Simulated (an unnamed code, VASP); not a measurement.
# Si24HO48 (start site: H_i (8-fold void)) in two plane-wave programs

Wanted: the spread between two codes on one cell, functional and k mesh. The cell is taken from a series of runs on this material, whose earlier steps may have relaxed, scaled, displaced or heated it; both programs get it as it stands.

Method: plane waves, with VASP 6.6.1 beside it; PBEsol, in the unnamed code.

## Step 1: The structure

The cell holds 73 atoms: 24 Si, 48 O and 1 H. Its edges and angles: a = 9.896 Å, b = 9.896 Å, c = 10.882 Å, α = 90.0°, β = 90.0°, γ = 120.0°. It derives from SiO2 (SiO2 (P3_221)). Nearest the centre at fractional (1.000, 0.174, 0.417): H73 at 0.01 Å, O62 at 2.34 Å, O28 at 2.34 Å, O25 at 2.36 Å, O59 at 2.37 Å, O54 at 2.42 Å, O33 at 2.43 Å, Si15 at 2.47 Å.

Coordinates:

```xyz
73
Lattice="9.8960 0.0000 0.0000 -4.9480 8.5702 0.0000 0.0000 0.0000 10.8825" Properties=species:S:1:pos:R:3 pbc="T T T"
Si    8.7293    2.0155    1.7912
Si    1.3215    2.2651    0.0172
Si   -2.5839    8.5579    3.6392
Si   -1.1608    2.0199    7.2898
Si    1.3018    2.2791    5.4460
Si    2.3143    0.0072    9.0624
Si   -3.6326    6.3093    1.8250
Si   -1.1635    6.5655   10.8814
Si   -0.1615    4.2948    3.6095
Si    6.2502    6.3015    7.2562
Si   -1.1573    6.5394    5.4549
Si   -0.1351    4.2752    9.1023
Si    3.8094    1.9923    1.8138
Si    6.2639    2.2566   10.8612
Si    7.2756    0.0133    3.6353
Si    3.7629    2.0392    7.2624
Si    6.2593    2.2893    5.4712
Si    2.3290    8.5595    9.0636
Si    1.3024    6.3325    1.8188
Si    3.7871    6.5713    0.0183
Si    4.8146    4.2733    3.6259
Si    1.3200    6.2685    7.2670
Si    3.7793    6.5189    5.4415
Si    4.7956    4.2911    9.0822
O    -1.1183    3.1841    2.9182
O     0.7753    3.6513    4.7675
O     0.3125    1.7574    1.1843
O     1.4416    1.1421    4.2964
O     2.7904    2.4979    0.6567
O     3.2935    0.5982    2.4573
O    -1.0788    3.1141    8.4835
O     0.8099    3.6697   10.2750
O     0.3076    1.7917    6.6391
O     1.3745    1.1496    9.7220
O     2.7559    2.5644    6.1046
O     3.2422    0.6401    7.8917
O    -3.5485    7.4204    3.0059
O    -1.6440    7.9397    4.8062
O    -2.1725    6.0669    1.1684
O    -1.1123    5.4182    4.2829
O     0.2997    6.8260    0.6417
O     0.7866    4.9401    2.4641
O    -3.5841    7.4358    8.4160
O    -1.6860    7.9477   10.2196
O    -2.1760    6.0563    6.6222
O    -1.0842    5.4277    9.7274
O     0.3109    6.7633    6.0979
O     0.7977    4.8818    7.9203
O     3.8882    3.1106    2.9858
O     5.7631    3.6753    4.7985
O     5.2701    1.7505    1.1584
O     6.3514    1.1573    4.3120
O     7.7395    2.4954    0.6003
O     8.1918    0.6283    2.4389
O     3.8405    3.1505    8.4429
O     5.7428    3.6558   10.2360
O     5.2244    1.7877    6.6136
O     6.3176    1.1358    9.6881
O     7.6973    2.5656    6.1661
O     8.2187    0.6087    7.8944
O     1.3551    7.4628    2.9807
O     3.2434    7.8967    4.7856
O     2.7724    6.0823    1.1862
O     3.8467    5.3971    4.2733
O     5.2487    6.8266    0.6681
O     5.7402    4.9125    2.4564
O     1.3945    7.4009    8.4266
O     3.2698    7.9570   10.2405
O     2.7836    6.0170    6.6207
O     3.8610    5.4359    9.7434
O     5.2448    6.7877    6.0778
O     5.7289    4.9148    7.9101
H     9.0406    1.4805    4.5410
```

## Step 2: unnamed code: single point, PBEsol

The unnamed code runs on its default PAW (the set named soft_2) files.

With cell and atoms fixed, the geometry can't cause a difference; cores, projectors, grids and the points listed under the comparison can.

Input file input.yaml:

```yaml
crystal:
  checkpoint: "../q0_M1.relax.run"
  host: checkpoint
basis:
  ecutwfc: 420
  xc_grid: 2
hamiltonian:
  xc: pbesol
kpoints:
  mp_grid: { grid: [2, 2, 2], shift: [0.5, 0.5, 0.5] }
magnetization:
  spin_polarized: true
  initial_magnetization: 1
  spin_locking: { lock_magnetization: hard }
scf:
  occupations: { method: fermi_dirac, width: 0.01 }
  max_iter: 80
output:
  forces: true
  eigenvalues: true
  charged_corrections:
    epsilon: [2.49, 2.49, 2.52]
    static_epsilon: [4.62, 4.62, 4.85]
    defect_position: [1.0, 0.173757, 0.416667]
  eigenstates: { localisation: true }
  populations: true
  efg: {}
  band_densities: [{ bands: [v1, v1] }, { bands: [c1, c1] }]
  write_density: true
  write_potential: true
  volumetric_format: npy
  elf: true
checkpoint:
  read: "../q0_M1.relax.run"
  write: "../q0_M1.point.run"
  compress: false
  write_wavefunctions: false
  write_every: 100000
```

On the command line:

```bash
dft run input.yaml --threads 8 --pin off --max-ram 22609MiB --backend cpu --events-out ev --progress --plain --runs-dir out
```

Numbers of over 12 decimals in the logs are rounded to 6 here.

The log of the run:

```text
crystal.checkpoint: the structure is that of <dir>, a `relax` run, at its step 7: its result, under pbesol at a charge of 0 e; 73 atoms read, 0 with a starting moment; crystal.structure_sha256 for this input is
Engine: dft, aarch64-unknown-linux-gnu
Pseudopotentials: kind: paw
Pseudopotential: Si, paw, valence charge 4, recommended cutoff 420 eV (normal), Si.paw
Pseudopotential: O, paw, valence charge 6, recommended cutoff 420 eV (normal), O.paw
Pseudopotential: H, paw, valence charge 1, recommended cutoff 420 eV (normal), H.paw
Functional definition: PBEsol
  exchange = pbesol_x
  correlation = pbesol_c
Crystal: 73 atoms, lattice volume = 922.944 Å³
Basis set: ecut = 420 eV, 18049 PW (Γ), exchange–correlation on 144×144×150 points (8 copies of the dense FFT grid, shifted against one another)
Bands: 266, of which v1, the nominal top of the filled ones, is band 193 counted from 1 (192 counted from 0)
Symmetry: 1 space group operations
Space group: P1 (ITA 1), of the structure as read, at distance tolerance 9.7e-5 Å
Magnetic group: BNS 1.1 (UNI 1), of the structure as read, at distance tolerance 9.7e-5 Å
k-points: 4 of 8 (time reversal used)
Non-local potential: Si, projectors of the file, l = 0: 2, l = 1: 2, l = 2: 2
Non-local potential: O, projectors of the file, l = 0: 2, l = 1: 2, l = 2: 1
Non-local potential: H, projectors of the file, l = 0: 2, l = 1: 1
PAW form: soft (Blöchl's): semilocal exchange-correlation on the pseudo side does not see the compensation charge
PAW frozen core: Si, regenerated for the run's functional, and the local potential with it (the file was generated under x = pbe(κ = 0.804, μ = 0.219515), c = pbe(β = 0.066725))
PAW frozen core: O, regenerated for the run's functional, and the local potential with it (the file was generated under x = pbe(κ = 0.804, μ = 0.219515), c = pbe(β = 0.066725))
PAW one-centre angular grid: Si, 110 points (default); XC on 64 Gauss nodes
PAW one-centre angular grid: O, 110 points (default); XC on 64 Gauss nodes
PAW one-centre angular grid: H, 110 points (default); XC on 64 Gauss nodes
Initial density: read from a saved state, or passed on in memory by an earlier SCF of this step, an earlier step, the calling program or the single point that the run made first
Stability of the state it starts from, as read at its close in the collinear treatment: not read negative (Ritz values of 1 − χ₀K, real part plus size of imaginary part, from 0.95 to 1.0, by its mixing steps under no symmetry); read among states of the locked total moment alone; its run was given moments
Starting moments: Σ|m| = 1 μB on 73 of 73 sites; this step starts from the density that it was given
Initial wavefunctions: pseudopotential atomic-orbital guess — the wavefunctions supplied were not used: k-point sampling differs
Functional: x = pbesol(κ = 0.804, μ = 0.123457), c = pbesol(β = 0.046)
iter 1 solved again at ethr=3.27e-7 eV; its pass at ethr=3.10e-3 eV (dr2=1.26e-3 eV) is discarded
SCF iter   1: F=—  HF=-41931.777427 eV  |F-HF|=—  |Δ(HF+E_count)|=         —  Δρ=5.27e-5 (↑5.27e-5 ↓5.21e-5)  dr2=3.38e-5  dr2_m=1.08e-6  M=1.000 μB ∫|m|=1.039 μB  β_m=0.30  ethr=3.27e-7  ⟨swp⟩=5.8  Hψ=16900  notcnv=0
preconditioner: auto → Resta (q_TF=auto, 2.358 Å⁻¹)  ε∞=3.1  [insulator: Δε(μ)=4.538 eV  Ē_g=16.686 eV  σ=0.010 eV  W_gap=1.00  n_scr=212 (ndim 8)  ℏωp=24.0 eV  f_vac=0.107  D(μ)=0.00/eV (n_scr^D=0)  ε∞_Penn≈3.1]
spin=Collinear: Resta preconditioning applied to the charge; magnetization (m = ρ↑ − ρ↓) channel mixes plain (no charge-response kernel on spin).
SCF iter   2: F=—  HF=-41931.776282 eV  |F-HF|=—  |Δ(HF+E_count)|=   1.15e-3  Δρ=3.51e-5 (↑3.50e-5 ↓3.51e-5)  dr2=1.41e-5  dr2_m=5.63e-7  M=1.000 μB ∫|m|=1.039 μB  β_m=0.56  ethr=8.78e-9  ⟨swp⟩=2.1  Hψ=2833  notcnv=0
SCF iter   3: F=—  HF=-41931.776280 eV  |F-HF|=—  |Δ(HF+E_count)|=   1.73e-6  Δρ=5.83e-6 (↑5.83e-6 ↓5.45e-6)  dr2=7.25e-7  dr2_m=2.39e-8  M=1.000 μB ∫|m|=1.039 μB  β_m=0.55  ethr=3.66e-9  ⟨swp⟩=2.8  Hψ=3711  notcnv=0
SCF iter   4: F=—  HF=-41931.776280 eV  |F-HF|=—  |Δ(HF+E_count)|=   3.07e-9  Δρ=1.62e-6 (↑1.50e-6 ↓1.62e-6)  dr2=7.12e-8  dr2_m=3.23e-9  M=1.000 μB ∫|m|=1.039 μB  β_m=0.74  ethr=2.60e-11  ⟨swp⟩=8.8  Hψ=13949  notcnv=0
SCF iter   5: F=-41931.776280 eV  HF=-41931.776280 eV  |F-HF|=8.73e-11  |Δ(HF+E_count)|=   4.25e-8  Δρ=6.50e-7 (↑6.50e-7 ↓6.06e-7)  dr2=1.16e-8  dr2_m=1.64e-10  M=1.000 μB ∫|m|=1.039 μB  ethr=1.85e-11  ⟨swp⟩=7.6  Hψ=10774  notcnv=0
SCF 1 converged in 5 iterations: F = -41931.776280 eV  dr2 = 1.16e-8
  greatest PAW one-centre occupation: 0.862 electrons in one spin orbital (limit 2), on the O atom at site 58 (counted from 0), in its partial waves of l = 0
SCF converged after 5 iterations
Magnetization: 1.0000 μB (193.0000 up, 192.0000 down)
Absolute magnetization: 1.0392 μB (∫|ρ↑−ρ↓|, with the PAW one-centre terms)
Spin contamination: 0.0015 ħ² per cell (⟨S²⟩ above its minimum at these occupations)
[...]
k-point 2 ↑: bands = [... 189 lower, 2.1881, 2.2425, 2.2510, 3.9554, 8.5003, 9.4642, 9.8614, 10.1962, ... 69 higher]
  k-point 3 ↓: bands = [... 189 lower, 2.2318, 2.2357, 2.2618, 6.9889, 8.5896, 9.4790, 9.8586, 10.2334, ... 69 higher]
--- Löwdin populations: 73 sites ---
  site symbol       q [e]    m [muB]
     0     Si      2.2394    -0.0017
     1     Si      2.2344    -0.0000
     2     Si      2.2343     0.0023
     3      O      6.7671     0.0200
     4      O      6.7706     0.0081
     5      O      6.7728    -0.0001
     6      O      6.7702     0.0223
     7      O      6.7733     0.0000
     8      O      6.7730     0.0009
     9     Si      2.2395    -0.0017
    10     Si      2.2567     0.0056
    11     Si      2.2345     0.0001
    12      O      6.7721     0.0001
    13      O      6.7728     0.0000
    14      O      6.7664     0.0240
    15      O      6.7733     0.0001
    16      O      6.7705    -0.0002
    17      O      6.7736     0.0001
    18     Si      2.2342     0.0000
    19     Si      2.2344     0.0000
    20     Si      2.2362    -0.0008
    21      O      6.7734    -0.0001
    22      O      6.7729     0.0007
    23      O      6.7735     0.0000
[...]
65     Si      2.2344     0.0000
    66      O      6.7734     0.0000
    67      O      6.7733     0.0001
    68      O      6.7729     0.0009
    69      O      6.7736     0.0000
    70      O      6.7734    -0.0001
    71      O      6.7736     0.0000
    72      H      0.9903     0.8280
  spilling = 0.013652 (of n_electrons = 385.000000)
--- Band densities, each state counted as filled ---
  window                                       electrons  max residual (eV)  cut levels
  bands: [v1, v1]                    1.000000 + 1.000000             4.1e-4           0
  bands: [c1, c1]                    1.000000 + 1.000000             1.6e-4           0
```

Elapsed: 1.8 min, on 8 threads of Arm Neoverse V2, shared host; peak memory 8 GiB.

In the SCF lines HF is the Harris–Foulkes energy and dr2 the Hartree energy of the density residual, in eV; the loop may stop once dr2 is under the threshold and the program's other checks hold. Hψ counts applications of the Hamiltonian.

## Step 3: VASP: single point, PBEsol

The same cell, functional, mesh and smearing now go to VASP, with its own data sets.

Lines of VASP's logs that name or quote its potential files are left out.

Input file INCAR:

```
SYSTEM = Si24HO48
PREC = Accurate
ENCUT = 520
EDIFF = 1E-06
NELM = 200
ISMEAR = -1
SIGMA = 0.01
LREAL = Auto
ALGO = Normal
GGA = PS
NBANDS = 248
ISPIN = 2
MAGMOM = -0 -0 0 -0 -0 -0 -0 0 0 -0 0 0 0 0 -0 0 0 -0 0 -0 0 0 0 0 0.02 0.01 -0 0.02 0 0 0 0 0.02 0 0 0 -0 0 0 -0 0 0 0 0 0 0 0 0 0 -0 0 0.01 0 0.02 0 0 0 0 0.02 -0 0 0.02 0 0 0 0 0 0 0 0 -0 0 0.69
LORBIT = 11
LWAVE = .FALSE.
LCHARG = .FALSE.
ISIF = 2
ISYM = 0
NUPDOWN = 1
LASPH = .TRUE.
GGA_COMPAT = .FALSE.
KPAR = 4
```

Input file POSCAR:

```
Si24HO48
1.0
    9.8959733380      0.0000000000      0.0000000000
   -4.9479866690      8.5701643059      0.0000000000
    0.0000000000      0.0000000000     10.8824784213
Si O H
24 48 1
Direct
    0.9996980791      0.2351802069      0.1645952317
    0.2656907019      0.2642984654      0.0015805773
    0.2381746209      0.9985710779      0.3344116690
    0.0005413522      0.2356922171      0.6698687364
    0.2645206769      0.2659376309      0.5004383729
    0.2342873890      0.0008434964      0.8327517881
    0.0010142634      0.7361941552      0.1676975212
    0.2654744966      0.7660918110      0.9999048597
    0.2342491193      0.5011365216      0.3316768201
    0.9992348189      0.7352891960      0.6667783391
    0.2645718096      0.7630458811      0.5012577364
    0.2357739336      0.4988456968      0.8364194411
    0.5011756066      0.2324719947      0.1666728950
    0.7646267903      0.2633116367      0.9980449651
    0.7359867715      0.0015497386      0.3340486275
    0.4992114522      0.2379396769      0.6673445031
    0.7660741522      0.2671230904      0.5027518870
    0.7347260102      0.9987532863      0.8328636698
    0.5010578074      0.7388967479      0.1671348018
    0.7660709913      0.7667683919      0.0016848449
    0.7358299655      0.4986230820      0.3331864410
    0.4991061997      0.7314276863      0.6677745553
    0.7622275696      0.7606552012      0.5000262178
    0.7349563862      0.5007014768      0.8345745920
    0.0727589255      0.3715312639      0.2681524299
    0.2913702674      0.4260468593      0.4380920562
    0.1341082606      0.2050580205      0.1088218086
    0.2123041452      0.1332657526      0.3948033123
    0.4277062597      0.2914658661      0.0603471021
    0.3677139524      0.0698049185      0.2258066954
    0.0726730476      0.3633707029      0.7795534093
    0.2959336765      0.4281942113      0.9441764105
    0.1356212720      0.2090665978      0.6100699965
    0.2059590445      0.1341379009      0.8933661647
    0.4281013958      0.2992289938      0.5609531157
    0.3649714478      0.0746849412      0.7251720202
    0.0743401077      0.8658369379      0.2762189130
    0.2970870869      0.9264373692      0.4416425985
    0.1344219273      0.7079079818      0.1073665603
    0.2037069823      0.6322186739      0.3935559453
    0.4285229495      0.7964818032      0.0589635658
    0.3677025091      0.5764358192      0.2264236866
    0.0716397922      0.8676394097      0.7733545836
    0.2933087727      0.9273709235      0.9390913625
    0.1334545803      0.7066755320      0.6085187790
    0.2071090312      0.6333277760      0.8938543696
    0.4260010151      0.7891684585      0.5603411843
    0.3654195977      0.5696271747      0.7278018653
    0.5743795861      0.3629512562      0.2743706348
    0.7967919158      0.4288518138      0.4409425343
    0.6346762044      0.2042603043      0.1064465118
    0.7093361490      0.1350366742      0.3962345708
    0.9276737340      0.2911718317      0.0551574734
    0.8644436890      0.0733134279      0.2241109009
    0.5718938641      0.3676106731      0.7758209272
    0.7936000511      0.4265674636      0.9405967096
    0.6322271294      0.2085949961      0.6077260466
    0.7046693737      0.1325269388      0.8902450045
    0.9275047010      0.2993635960      0.5666080255
    0.8660198015      0.0710221393      0.7254229446
    0.5723336855      0.8707914518      0.2738953157
    0.7884641273      0.9214233586      0.4397553703
    0.6350106187      0.7097117118      0.1089988042
    0.7035914738      0.6297514924      0.3926801558
    0.9286681836      0.7965580636      0.0613961068
    0.8666579503      0.5732136686      0.2257230719
    0.5726982680      0.8635701778      0.7743310874
    0.7946464967      0.9284525100      0.9410123697
    0.6323244391      0.7020812414      0.6083831005
    0.7072960067      0.6342794669      0.8953313247
    0.9260013542      0.7920185888      0.5584946226
    0.8656475786      0.5734757439      0.7268616925
    0.9999342758      0.1727458630      0.4172724614
```

Input file KPOINTS:

```
Points of the shifted mesh
8
Reciprocal
 0.2500000000  0.2500000000  0.2500000000 1
 0.2500000000  0.2500000000  0.7500000000 1
 0.2500000000  0.7500000000  0.2500000000 1
 0.2500000000  0.7500000000  0.7500000000 1
 0.7500000000  0.2500000000  0.2500000000 1
 0.7500000000  0.2500000000  0.7500000000 1
 0.7500000000  0.7500000000  0.2500000000 1
 0.7500000000  0.7500000000  0.7500000000 1
```

Potentials, in the order of the species: Si, O and H (PBE family, release 64).

On the command line:

```bash
mpirun -np 8 vasp_std
```

The log of the run:

```text
[banner, memory and clock lines left out]
running    8 mpi-ranks, on    1 nodes
[...]
|                                                                             |
|           W    W    AA    RRRRR   N    N  II  N    N   GGGG   !!!           |
|           W    W   A  A   R    R  NN   N  II  NN   N  G    G  !!!           |
|           W    W  A    A  R    R  N N  N  II  N N  N  G       !!!           |
|           W WW W  AAAAAA  RRRRR   N  N N  II  N  N N  G  GGG   !            |
|           WW  WW  A    A  R   R   N   NN  II  N   NN  G    G                |
|           W    W  A    A  R    R  N    N  II  N    N   GGGG   !!!           |
|                                                                             |
|     For optimal performance we recommend to set                             |
|       NCORE = 2 up to number-of-cores-per-socket                            |
|     NCORE specifies how many cores store one orbital (NPAR=cpu/NCORE).      |
|     This setting can greatly improve the performance of VASP for DFT.       |
[...]
|                                                                             |
|     You enforced a specific xc type in the INCAR file but a different       |
|     [... a line on the potential file left out ...]
|     I HOPE YOU KNOW WHAT YOU ARE DOING!                                     |
|                                                                             |

 LDA part: xc-table for (Slater+PW92), standard interpolation
 POSCAR, INCAR and KPOINTS ok, starting setup
[...]
entering main loop
       N       E                     dE             d eps       ncg     rms          rms(c)
DAV:   1     0.243369748833E+04    0.24337E+04   -0.20180E+05  8024   0.144E+03
DAV:   2    -0.456611918541E+03   -0.28903E+04   -0.28163E+04  9528   0.334E+02
DAV:   3    -0.658351368354E+03   -0.20174E+03   -0.20065E+03  9656   0.930E+01
DAV:   4    -0.661609670016E+03   -0.32583E+01   -0.32471E+01  9648   0.126E+01
[...]
DAV:  15    -0.592791022240E+03   -0.34547E-04   -0.32025E-05  9016   0.145E-02    0.920E-03
DAV:  16    -0.592791028315E+03   -0.60748E-05   -0.10458E-05  8624   0.119E-02    0.408E-03
DAV:  17    -0.592791028684E+03   -0.36927E-06   -0.61218E-06  9336   0.742E-03
   1 F= -.59279103E+03 E0= -.59279103E+03  d E =-.450439E-11  mag=     1.0000
```

Hardware: 8 MPI ranks of Intel Xeon Platinum 8488C (Sapphire Rapids), shared host.

OUTCAR, selected parts (step 3):

```text
  FREE ENERGIE OF THE ION-ELECTRON SYSTEM (eV)
  ---------------------------------------------------
  free  energy   TOTEN  =      -592.7910286842 eV

  energy  without entropy=     -592.7910286842  energy(sigma->0) =     -592.79102868

 magnetization (x)
# of ion       s       p       d       tot
------------------------------------------
    1       -0.000  -0.000   0.000  -0.000
    2       -0.000  -0.000   0.000  -0.000
    3        0.000   0.001   0.000   0.001
    4       -0.000  -0.000   0.000  -0.000
    5       -0.001  -0.001   0.000  -0.002
    6        0.000  -0.000   0.000  -0.000
    7       -0.000  -0.000   0.000  -0.000
    8        0.000   0.000   0.000   0.000
    9       -0.000   0.000   0.000   0.000
   10       -0.000  -0.000   0.000  -0.000
   11        0.000   0.000   0.000   0.000
   12        0.000   0.000   0.000   0.000
   13        0.000   0.000   0.000   0.000
[...]
--------------------------------------------------
tot          0.371   0.144   0.000   0.515

[... 2 further parts left out ...]
[key lines of the parts left out:]
E-fermi :   1.0936
```

The run ends at a pressure of 0.82 GPa, with forces up to 0.029 eV/Å.

## Step 4: Differences

Known differences besides the potentials themselves: VASP starts from the moments at which the unnamed code ended; the cutoff is 420 eV in the unnamed code and 520 eV in VASP (PREC = Accurate, projectors in real space); the unnamed code makes its cores anew for this functional, VASP keeps those of its PBE data sets; site moments are counted in spheres of each program's own size. Total energies have different zeros and are not compared.

The two programs side by side:

```
                             quantity  unnamed  VASP  difference
total moment, fixed by the input (μB)    1.00  1.00        0.00
                   moment on H73 (μB)    0.69  0.36       +0.34
```

The largest component of a force difference here is 22 meV/Å. The total moments and the pattern agree; the site moments differ because the programs count them in spheres of different size.

## Step 5: Outcome

```json
{
 "difference in moment on H73 (single point, PBEsol)": "0.34 μB",
 "r.m.s. force difference (single point, PBEsol)": "11 meV/Å"
}
```

What this shows: The r.m.s. force difference is 11 meV/Å (single point, PBEsol), within the 12 meV/Å picked in this series as the mark of a large difference. Such differences can come from data sets, numerical settings and the points named under the comparisons, not from the functional's error against experiment.

[Lines on the potential files, build, host, timing and source positions are cut from VASP's logs without a mark.]

[Logs are printed without paths, hosts, clocks, repeated set-up lines and the standing remarks that a program may print on its own settings, such as how far it seeks lower states.]

[Hosts, paths, dates, database ids (printed as entryN), source tags and the programs' standing remarks are cut or masked in the printed files.]

[VASP runs that did not converge can be left out without a line of their own.]
